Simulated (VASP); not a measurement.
# TiNCl (Pmmn) in VASP: a series of runs, part 2 of 2

VASP 6.6.1.

### 4 Single point, r2SCAN

The input, POSCAR:

```
TiNCl
1.0
    3.2580000000      0.0000000000      0.0000000000
    0.0000000000      3.9370000000      0.0000000000
    0.0000000000      0.0000000000      7.8030000000
Ti N Cl
2 2 2
Direct
    0.0000000000      0.5000000000      0.1000000000
    0.5000000000      0.0000000000      0.9000000000
    0.5000000000      0.5000000000      0.9500000000
    0.0000000000      0.0000000000      0.0500000000
    0.5000000000      0.5000000000      0.3300000000
    0.0000000000      0.0000000000      0.6700000000
```

The input, INCAR.step1:

```
ALGO = Normal ; EDIFF = 1E-4
ENCUT = 520 ; GGA = PE
ISMEAR = -1 ; LASPH = True
LCHARG = False ; LREAL = False
LWAVE = True ; NBANDS = 33
NELM = 100 ; PREC = Accurate
SIGMA = 0.1
```

The input, INCAR.step2:

```
ALGO = Normal ; EDIFF = 1E-6
ENCUT = 520 ; ISIF = 2
ISMEAR = -1 ; ISTART = 1
LASPH = True ; LCHARG = True
LELF = True ; LMIXTAU = True
LREAL = False ; LVHAR = True
LWAVE = False ; METAGGA = R2SCAN
NBANDS = 33 ; NELM = 100
PREC = Accurate ; SIGMA = 0.1
```

The input, KPOINTS:

```
k-points
0
Gamma
  6 6 4
```

Potentials or basis: VASP PAW PBE potentials, release 64 (Ti_sv, N, Cl).

Run with:

```
> cat potpaw_PBE.64/Ti_sv/POTCAR potpaw_PBE.64/N/POTCAR potpaw_PBE.64/Cl/POTCAR > POTCAR
> cp INCAR.step1 INCAR
> mpirun -np 1 vasp_std > vasp.out
> cp INCAR.step2 INCAR
> mpirun -np 1 vasp_std > vasp.out
```

OUTCAR:

```text
EDIFF = 1E-6
   ENCUT = 520
   ISIF = 2
   ISMEAR = -1
   ISTART = 1
   LASPH = True
   LREAL = False
   METAGGA = R2SCAN
   NELM = 100
   PREC = Accurate

 ion  position               nearest neighbor table
   1  0.000  0.500  0.100-   3 2.01   3 2.01   4 2.01   4 2.01   5 2.42   5 2.42
   2  0.500  0.000  0.900-   4 2.01   4 2.01   3 2.01   3 2.01   6 2.42   6 2.42
   3  0.500  0.500  0.950-   1 2.01   1 2.01   2 2.01   2 2.01
   4  0.000  0.000  0.050-   2 2.01   2 2.01   1 2.01   1 2.01
   5  0.500  0.500  0.330-   1 2.42   1 2.42
   6  0.000  0.000  0.670-   2 2.42   2 2.42

  LATTYP: Found a simple orthorhombic cell.
 ALAT       =     3.2580000000
 B/A-ratio  =     1.2084100675
 C/A-ratio  =     2.3950276243

  Lattice vectors:

 A1 = (   3.2580000000,   0.0000000000,   0.0000000000)
 A2 = (   0.0000000000,   3.9370000000,   0.0000000000)
 A3 = (   0.0000000000,   0.0000000000,   7.8030000000)

Analysis of symmetry for initial positions (statically):
=====================================================================
 Subroutine PRICEL returns:
 Original cell was already a primitive cell.

 Routine SETGRP: Setting up the symmetry group for a
 simple orthorhombic supercell.

 Subroutine GETGRP returns: Found  8 space group operations
 (whereof  4 operations were pure point group operations)
 out of a pool of  8 trial point group operations.

The static configuration has the point symmetry C_2v.
 The point group associated with its full space group is D_2h.

Analysis of symmetry for dynamics (positions and initial velocities):
=====================================================================
 Subroutine PRICEL returns:
 Original cell was already a primitive cell.

 Routine SETGRP: Setting up the symmetry group for a
 simple orthorhombic supercell.

 Subroutine GETGRP returns: Found  8 space group operations
 (whereof  4 operations were pure point group operations)
 out of a pool of  8 trial point group operations.

The dynamic configuration has the point symmetry C_2v.
 The point group associated with its full space group is D_2h.

 Subroutine INISYM returns: Found  8 space group operations
 (whereof  4 operations are pure point group operations),
 and found     1 'primitive' translations

----------------------------------------------------------------------------------------

                                     Primitive cell

  volume of cell :     100.0871

  direct lattice vectors                    reciprocal lattice vectors
     3.258000000  0.000000000  0.000000000     0.306936771  0.000000000  0.000000000
     0.000000000  3.937000000  0.000000000     0.000000000  0.254000508  0.000000000
     0.000000000  0.000000000  7.803000000     0.000000000  0.000000000  0.128155837

  length of vectors
     3.258000000  3.937000000  7.803000000     0.306936771  0.254000508  0.128155837

  position of ions in fractional coordinates (direct lattice)
     0.000000000  0.500000000  0.100000000
     0.500000000  0.000000000  0.900000000
     0.500000000  0.500000000  0.950000000
     0.000000000  0.000000000  0.050000000
     0.500000000  0.500000000  0.330000000
     0.000000000  0.000000000  0.670000000

  ion indices of the primitive-cell ions
   primitive index   ion index
[... 23 lines left out ...]
     0.051156129  0.042333418  0.032038959

  Shift w.r.t. Gamma in fractional coordinates (k-lattice)
     0.000000000  0.000000000  0.000000000

 Subroutine IBZKPT returns following result:
 ===========================================

 Found     48 irreducible k-points:

 Following reciprocal coordinates:
            Coordinates               Weight
  0.000000  0.000000  0.000000      1.000000
  0.166667  0.000000  0.000000      2.000000
  0.333333  0.000000  0.000000      2.000000
  0.500000  0.000000  0.000000      1.000000
  0.000000  0.166667  0.000000      2.000000
  0.166667  0.166667  0.000000      4.000000
[... 16 lines left out ...]
  0.333333  0.166667  0.250000      8.000000
  0.500000  0.166667  0.250000      4.000000
 [... further k-points ...]
   k-points           NKPTS =     48   k-points in BZ     NKDIM =     48   number of bands    NBANDS=     33
   number of dos      NEDOS =    301   number of ions     NIONS =      6
   total plane-waves  NPLWV =  43200
   dimension x,y,z NGX =    24 NGY =   30 NGZ =   60
   dimension x,y,z NGXF=    48 NGYF=   60 NGZF=  120
   ions per type =               2   2   2
   NGX,Y,Z   is equivalent  to a cutoff of  12.25, 12.67, 12.78 a.u.
   NGXF,Y,Z  is equivalent  to a cutoff of  24.49, 25.34, 25.57 a.u.
 SYSTEM =  unknown system
   PREC   = accura    normal or accurate (medium, high low for compatibility)
   ISTART =      1    job   : 0-new  1-cont  2-samecut
   ICHARG =      0    charge: 1-file 2-atom 10-const
   ISPIN  =      1    spin polarized calculation?
   LNONCOLLINEAR =      F non collinear calculations
   LSORBIT =      F    spin-orbit coupling
   LASPH  =      T    aspherical Exc in radial PAW
   ENCUT  =  520.0 eV  38.22 Ry    6.18 a.u.   6.06  7.32 14.51*2*pi/ulx,y,z
   NELM   =    100;   NELMIN=  2; NELMDL=  0     # of ELM steps
   EDIFF  = 0.1E-05   stopping-criterion for ELM
   LREAL  =      F    real-space projection
[... 7 lines left out ...]
   TEBEG  =    0.0;   TEEND  =   0.0 temperature during run
   PSTRESS=    0.0 pullay stress
   NELECT =      48.0000    total number of electrons
   NUPDOWN=      -1.0000    fix difference up-down
   EMIN   =  10.00;   EMAX   =-10.00  energy-range for DOS
   EFERMI =   0.00;   METHOD = LEGACY
   ISMEAR =    -1;   SIGMA  =   0.10  broadening in eV -4-tet -1-fermi 0-gaus
   EFERMI_NEDOS =   21; number of points for ismear=-14 and -15
   IALGO  =     38    algorithm
   IMIX   =      4    mixing-type and parameters
     AMIX     =   0.40;   BMIX     =  1.00
     AMIX_MAG =   1.60;   BMIX_MAG =  1.00
  volume/ion in A,a.u.               =      16.68       112.57
  Fermi-wavevector in a.u.,A,eV,Ry     =   1.281433  2.421557 22.341723  1.642070
  Thomas-Fermi vector in A             =   2.413803
   LORBIT       =      0    0 simple, 1 ext, 2 COOP (PROOUT), +10 PAW based schemes
   METAGGA = R2SCAN    functional components
   LHFCALC =     F    Hartree Fock is set to
   AEXX    =    0.0000 exact exchange contribution
   IVDW    =     0    specifies the selected vdW correction
   LEPSILON=     F    determine dielectric tensor
   LRPA    =     F    only Hartree local field effects (RPA)
 non-spin polarized calculation
  energy-cutoff  :      520.00
  volume of cell :      100.09
 maximum number of plane-waves:      2720
   NGX = 13   NGY = 15   NGZ = 29

 number of electron      48.0000004 magnetization

 Free energy of the ion-electron system (eV)
  ---------------------------------------------------
  ext. energy  EPLUGINS =         0.00000000
  ---------------------------------------------------
  free energy    TOTEN  =       -67.22231603 eV

  energy without entropy =      -67.22166949  energy(sigma->0) =      -67.22199276

 E-fermi :   4.1240     XC(G=0): -10.3038

 val. band max:        3.6667666982   @ k =   0.0000   0.0000   0.2500
 cond. band min:       4.5842281913   @ k =   0.0000   0.0000   0.0000
 fundamental gap:      0.9174614931
 Fermi energy:         4.1240325877

 k-point     1 :       0.0000    0.0000    0.0000
  band No.  band energies     occupation
      1     -56.0116      2.00000
      2     -55.9420      2.00000
      3     -31.3179      2.00000
      4     -31.2714      2.00000
      5     -31.1690      2.00000
      6     -31.1644      2.00000
[... 853 lines left out ...]
     32       7.9153      0.00000
     33       8.8805      0.00000

 [... further k-points ...]

------------------------ aborting loop because EDIFF is reached ----------------------------------------

  FORCE on cell =-STRESS in cart. coord.  units (eV):
  Direction    XX          YY          ZZ          XY          YZ          ZX
  --------------------------------------------------------------------------------------
  -------------------------------------------------------------------------------------
  Total        0.4538302      0.0246724      1.3214320      0.0000000      0.0000000      0.0000000
  in kB        7.2648364      0.3949514     21.1532598      0.0000000      0.0000000      0.0000000
  external PRESSURE =       9.6043492 kB  Pullay stress =       0.0000000 kB

 VOLUME and BASIS-vectors are now :
 -----------------------------------------------------------------------------
  energy-cutoff  :      520.00
  volume of cell :      100.09
      direct lattice vectors                 reciprocal lattice vectors
     3.258000000  0.000000000  0.000000000     0.306936771  0.000000000  0.000000000
     0.000000000  3.937000000  0.000000000     0.000000000  0.254000508  0.000000000
     0.000000000  0.000000000  7.803000000     0.000000000  0.000000000  0.128155837

 POSITION                                       TOTAL-FORCE (eV/Angst)
 -----------------------------------------------------------------------------------
      0.00000      1.96850      0.78030         0.000000      0.000000     -0.448086
      1.62900      0.00000      7.02270         0.000000      0.000000      0.448086
      1.62900      1.96850      7.41285         0.000000      0.000000      0.104896
      0.00000      0.00000      0.39015         0.000000      0.000000     -0.104896
      1.62900      1.96850      2.57499         0.000000      0.000000      0.330592
      0.00000      0.00000      5.22801         0.000000      0.000000     -0.330592
 -----------------------------------------------------------------------------------
    total drift:                                0.000000      0.000000      0.000000

  FREE ENERGIE OF THE ION-ELECTRON SYSTEM (eV)
  ---------------------------------------------------
  free  energy   TOTEN  =       -67.2223160270 eV

  energy  without entropy=      -67.2216694898  energy(sigma->0) =      -67.22199276
```

Wall time 3.2 min (1 thread of Intel Xeon 6975P-C (Granite Rapids), shared host); peak memory 0.3 GiB.

What came out:

```yaml
Free_energy: -67.2223 eV
Pressure: 1.0 GPa
Largest_force: 0.448 eV/Å
Band_gap_on_the_k_mesh: 0.92 eV
```

Forces in eV/Å, atoms in the order of the input:
```
Ti   0.000  0.000 -0.448
Ti   0.000  0.000  0.448
N    0.000  0.000  0.105
N    0.000  0.000 -0.105
Cl   0.000  0.000  0.331
Cl   0.000  0.000 -0.331
```

Levels at points of the mesh, in eV from the valence-band top:
```tsv
k point	band 21	band 22	band 23	band 24	band 25	band 26	band 27	band 28
(0.00, 0.00, 0.00)	-2.18	-1.85	-0.96	0.00	0.92	1.94	2.48	2.51
(0.50, 0.00, 0.00)	-1.96	-1.96	-1.29	-1.29	2.26	2.26	2.40	2.40
(0.00, 0.50, 0.00)	-2.24	-2.24	-1.94	-1.94	1.69	1.69	2.56	2.56
(0.50, 0.50, 0.00)	-2.43	-2.43	-2.39	-2.39	2.26	2.26	2.42	2.42
(0.00, 0.00, 0.50)	-2.37	-2.03	-1.08	0.00	0.92	1.93	2.39	2.51
(0.50, 0.00, 0.50)	-1.96	-1.96	-1.32	-1.32	2.22	2.22	2.39	2.39
(0.00, 0.50, 0.50)	-1.94	-1.94	-1.63	-1.63	1.69	1.69	2.55	2.55
(0.50, 0.50, 0.50)	-2.48	-2.48	-2.23	-2.23	2.28	2.28	2.38	2.38
```

Caveat: the PAW data sets were made with another functional, which shifts forces and pressure a little. r2SCAN opens gaps a little over a GGA but as a rule still falls short of measured ones.

### 5 Summary

| level | potentials or basis | gap on the mesh (eV) | pressure (GPa) | largest force (eV/Å) |
| --- | --- | --- | --- | --- |
| LDA | VASP PAW LDA potentials, release 64 (Ti_sv, N, Cl) | 0.52 | -4.8 | 0.74 |
| BLYP | VASP PAW PBE potentials, release 64 (Ti_sv, N, Cl) | 0.65 | 6.7 | 0.66 |
| r2SCAN | VASP PAW PBE potentials, release 64 (Ti_sv, N, Cl) | 0.92 | 1.0 | 0.45 |

Alike in all rows: task single point; no spin polarisation; cell as given; k mesh 6 × 6 × 4; cutoff (eV) 520; smearing fermi-dirac 0.1 eV.

Caveats: the PAW data sets were made with another functional, which shifts forces and pressure a little (at least some runs); the cell stands under tension (at least some runs); the cell stands under pressure (at least some runs).

Absolute energies hang on the potentials; compare differences alone.
